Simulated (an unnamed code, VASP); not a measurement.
# CuCl (Nantokite): VASP beside the unnamed code, part 3 of 3

Aim: how closely do two programs agree when they are given the same cell, functional and k mesh? The structure shown comes from an earlier run, which isn't shown and may have moved the atoms alone.

VASP 6.6.1 and the unnamed code.

So far: The structure; the unnamed code: elastic constants, LDA; VASP: elastic constants, LDA; Comparison; the unnamed code: elastic constants, PBEsol, pair 2; VASP: elastic constants, PBEsol, pair 2.

### 7. Side by side

What differs besides the data sets and the points named for the pairs above, as far as they apply: the data sets hold 26 valence electrons in the unnamed code (on its default PAW (the set named soft_2) files) and 18 in VASP; the unnamed code makes its cores anew for this functional, VASP keeps those of its PBE data sets. Total energies have different zeros and are not compared.

Compared:

```
 quantity  unnamed  VASP  difference
C11 (GPa)    71.3  71.3     -0.03 %
C22 (GPa)    71.3  71.3     -0.03 %
C33 (GPa)    71.3  71.3     -0.03 %
C12 (GPa)    58.7  59.5     -1.29 %
C13 (GPa)    58.7  59.5     -1.29 %
C23 (GPa)    58.7  59.5     -1.29 %
C44 (GPa)    15.9  15.0     +6.08 %
C55 (GPa)    15.9  15.0     +6.08 %
C66 (GPa)    15.9  15.0     +6.08 %
```

### 8. The unnamed code: elastic constants, PBEsol, pair 3

Elastic constants are differences of stresses under small strains, so they test the stress and the mesh. The cell compared in this pair holds 37.37 Å³, against 37.00 Å³ for the pair before.

The structure shown comes from an earlier run, which isn't shown and may have moved the atoms alone.

input.yaml reads:

```yaml
crystal:
  lattice:
    - [0.0, 2.6535853116, 2.6535853116]
    - [2.6535853116, 0.0, 2.6535853116]
    - [2.6535853116, 2.6535853116, 0.0]
  atoms:
    - { symbol: Cu, position: [0.0, 0.0, 0.0] }
    - { symbol: Cl, position: [0.25, 0.25, 0.25] }
kpoints:
  mp_grid: { grid: [10, 10, 10] }
hamiltonian:
  xc: pbesol
scf:
  occupations: { method: gaussian, width: 0.02 }
output:
  forces: true
  stress: true
  eigenvalues: true
basis:
  ecutwfc: 290.0
elastic:
  mode: relaxed_ion
  stencil: two_point
```

The run is started by

```bash
$ dft run input.yaml --threads 4 --pin off --max-ram 8192MiB --backend cpu --events-out ev --progress --plain --runs-dir out
```

Numbers of over 12 decimals in the logs are rounded to 6 here.

The log of the run:

```text
Warning: basis.ecutwfc = 290 eV is below the records' recommended 420 eV, and the density's cutoff is lower with it unless basis.ecutrho_ratio is high enough to keep the records' density cutoff: compare with a run at a higher cutoff
[...]
Crystal: 2 atoms, lattice volume = 37.371 Å³
[...]
2.000e-3       0.1499       -7649.9121095       7   33297    444   relax 0 steps, max|allowed force component| 0.00e0 eV/Å
[...]
δ    σ_23 (GPa)             F (eV)   n_scf  n_hpsi   n_pw
    -2.000e-3      -0.0270       -7649.9130518       9   52424    444   relax 4 steps, max|allowed force component| 2.89e-8 eV/Å
     2.000e-3       0.0270       -7649.9130518       9   52496    444   relax 2 steps, max|allowed force component| 1.66e-6 eV/Å
[key lines of the parts left out:]
SCF converged after 9 iterations
Free energy (F): -7649.912344 eV
Fermi energy:    8.249201 eV
P = ⅓ Tr σ = -0.0187 GPa (-0.187 kbar)
```

Elapsed: 16 s, on 4 threads of Arm Neoverse V1, shared host; peak memory 0.38 GiB.

### 9. VASP: elastic constants, PBEsol, pair 3

The same cell, functional, mesh and smearing now go to VASP, with its own data sets.

INCAR reads:

```
SYSTEM = CuCl
PREC = Accurate
ENCUT = 600
EDIFF = 1E-08
NELM = 120
ISMEAR = 0
SIGMA = 0.02
LREAL = .FALSE.
ALGO = Normal
GGA = PS
NBANDS = 15
LASPH = .TRUE.
LORBIT = 11
LWAVE = .FALSE.
LCHARG = .FALSE.
ISIF = 3
IBRION = 6
NFREE = 2
POTIM = 0.015
NSW = 1
GGA_COMPAT = .FALSE.
EFERMI = MIDGAP
KPAR = 2
```

POSCAR reads:

```
CuCl
1.0
    0.0000000000      2.6535853116      2.6535853116
    2.6535853116      0.0000000000      2.6535853116
    2.6535853116      2.6535853116      0.0000000000
Cu Cl
1 1
Direct
    0.0000000000      0.0000000000      0.0000000000
    0.2500000000      0.2500000000      0.2500000000
```

KPOINTS reads:

```
Automatic mesh
0
Gamma
10 10 10
0 0 0
```

PAW data sets: Cu and Cl (PBE family, release 64).

The run is started by

```bash
$ mpirun -np 2 vasp_std
```

The log of the run:

```text
[banner, memory and clock lines left out]
running    2 mpi-ranks, on    1 nodes
[...]
[... a notice as in an earlier step ...]

 LDA part: xc-table for (Slater+PW92), standard interpolation
 POSCAR, INCAR and KPOINTS ok, starting setup
[...]
entering main loop
       N       E                     dE             d eps       ncg     rms          rms(c)
DAV:   1     0.123627215148E+03    0.12363E+03   -0.93294E+03  1410   0.166E+03
DAV:   2     0.392162983636E+01   -0.11971E+03   -0.10963E+03  1487   0.298E+02
DAV:   3    -0.702870429150E+01   -0.10950E+02   -0.10751E+02  1879   0.922E+01
DAV:   4    -0.732103877949E+01   -0.29233E+00   -0.29209E+00  1677   0.143E+01
[...]
DAV:  15    -0.706166495248E+01    0.22538E-07   -0.38813E-08  1845   0.508E-03    0.548E-04
DAV:  16    -0.706166494044E+01    0.12041E-07   -0.37087E-09   992   0.803E-04    0.353E-05
DAV:  17    -0.706166494019E+01    0.24920E-09   -0.13868E-09   936   0.445E-04
   1 F= -.70616649E+01 E0= -.70616649E+01  d E =-.212285E-82
[... from here on, the cycles between the ionic steps are left out ...]
   2 F= -.70587908E+01 E0= -.70587908E+01  d E =-.322052E-72
  10 F= -.70604548E+01 E0= -.70604548E+01  d E =-.144882E-78
  11 F= -.70604544E+01 E0= -.70604544E+01  d E =-.144318E-78
  12 F= -.70604548E+01 E0= -.70604548E+01  d E =-.144947E-78
  13 F= -.70604544E+01 E0= -.70604544E+01  d E =-.144911E-78
  14 F= -.70614048E+01 E0= -.70614048E+01  d E =-.151750E-78
  15 F= -.70614048E+01 E0= -.70614048E+01  d E =-.152989E-78
  16 F= -.70614146E+01 E0= -.70614146E+01  d E =-.150914E-78
  17 F= -.70614146E+01 E0= -.70614146E+01  d E =-.151856E-78
 Finite differences progress:
  Degree of freedom:   8/  8
  Displacement:        2/  2
  Total:              16/ 16
```

From OUTCAR (step 9):

```text
  Total       -0.0715743     -0.0700170     -0.0700170      0.0000000      0.0598383      0.0000000
  in kB       -3.0685876     -3.0018222     -3.0018222      0.0000000      2.5654342      0.0000000
  external PRESSURE =      -3.0240773 kB  Pullay stress =       0.0000000 kB

 POSITION                                       TOTAL-FORCE (eV/Angst)
 -----------------------------------------------------------------------------------
      0.00000      0.00000      0.00000        -0.033469      0.000000      0.000000
      1.31179      1.32679      1.32679         0.033469      0.000000      0.000000
 -----------------------------------------------------------------------------------
    total drift:                               -0.000169      0.000000      0.000000

  FREE ENERGIE OF THE ION-ELECTRON SYSTEM (eV)
  ---------------------------------------------------
  free  energy   TOTEN  =        -7.0614145743 eV

  energy  without entropy=       -7.0614145743  energy(sigma->0) =       -7.06141457

[... 1 part as in an earlier step ...]

[... 2 further parts left out ...]
[key lines of the parts left out:]
E-fermi :   4.6124
```

Levels, forces or a CONTCAR printed for this step are those of its last displaced cell, not of the structure at rest.

### 10. Comparison

What differs besides the data sets and the points named for the pairs above, as far as they apply: the data sets hold 26 valence electrons in the unnamed code (on its default PAW (the set named soft_2) files) and 18 in VASP; the cutoff is 290 eV in the unnamed code and 600 eV in VASP; the unnamed code's log warns that its cutoff lies below the recommended one. Total energies have different zeros and are not compared.

Compared:

```
 quantity  unnamed  VASP  difference
C11 (GPa)    64.9  69.2     -6.28 %
C22 (GPa)    64.9  69.2     -6.28 %
C33 (GPa)    64.9  69.2     -6.28 %
C12 (GPa)    53.4  56.8     -5.94 %
C13 (GPa)    53.4  56.8     -5.94 %
C23 (GPa)    53.4  56.8     -5.94 %
C44 (GPa)    13.5  15.9    -15.10 %
C55 (GPa)    13.5  15.9    -15.10 %
C66 (GPa)    13.5  15.9    -15.10 %
```

### 11. Summary of results

| Item | Value |
| --- | --- |
| difference in C44 (elastic constants, LDA) | 7.0 % |
| difference in C44 (elastic constants, PBEsol, pair 2) | 6.1 % |
| difference in C44 (elastic constants, PBEsol, pair 3) | -15 % |

What this shows: The difference in C44 is -15 % (elastic constants, PBEsol, pair 3), beyond the 5 % picked in this series as the mark of a large difference. The data sets hold unlike numbers of valence electrons (26 in the unnamed code and 18 in VASP), so part of the differences may come from the potentials. 1 further pair of this series is not shown here. Such differences can come from data sets, numerical settings and the points named under the comparisons, not from the functional's error against experiment.

[Lines on the potential files, build, host, timing and source positions are cut from VASP's logs without a mark.]

[Logs are printed without paths, hosts, clocks, repeated set-up lines and the standing remarks that a program may print on its own settings, such as how far it seeks lower states.]

[Hosts, paths, dates, database ids (printed as entryN), source tags and the programs' standing remarks are cut or masked in the printed files.]

[VASP runs that did not converge can be left out without a line of their own.]
